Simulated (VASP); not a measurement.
InAg3:

```
CELL_PARAMETERS angstrom
4.14400 0.00000 0.00000
0.00000 4.14400 0.00000
0.00000 0.00000 4.14400
ATOMIC_POSITIONS crystal
In 0.00000 0.00000 0.00000
Ag 0.00000 0.50000 0.50000
Ag 0.50000 0.00000 0.50000
Ag 0.50000 0.50000 0.00000
```

* Program: VASP 6.6.1
* Task: relaxation of cell and atoms
* Functional: PBE
* Potentials or basis: VASP PAW PBE potentials, release 64 (In_d, Ag)
* Cutoff: 600 eV
* k mesh: 10 × 10 × 10
* Occupations: gaussian, width 0.1 eV
* Spin: no spin polarisation

At the start: pressure 6.1 GPa; volume 17.79 Å³/atom.

Q: Where does the relaxation end?

A: Over 3 steps the energy falls by 20.8 meV/atom and the volume is 18.97 Å³/atom (+6.6 %); space group Pm-3m (No. 221, to 0.05 Å).

The path:
```csv
step,energy change (eV),largest force (eV/Å),pressure (GPa),volume (Å³)
1,0.0000,0.0000,6.10,71.16
2,-0.0649,0.0000,-2.31,78.37
3,-0.0833,0.0000,0.03,75.88
```

Final structure:
```xyz
4
Lattice="4.2335 0.0000 0.0000 0.0000 4.2335 0.0000 0.0000 0.0000 4.2335" Properties=species:S:1:pos:R:3 pbc="T T T"
In    0.0000    0.0000    0.0000
Ag    0.0000    2.1168    2.1168
Ag    2.1168    0.0000    2.1168
Ag    2.1168    2.1168    0.0000
```

Run time: the PBE cell relaxation behind this (4 atoms in its input) took 4.5 min on one MPI rank of AMD EPYC 9R45 (Zen 5). Command: `mpirun -np 1 vasp_std > vasp.out`. The host was shared with other jobs, which can slow a run.
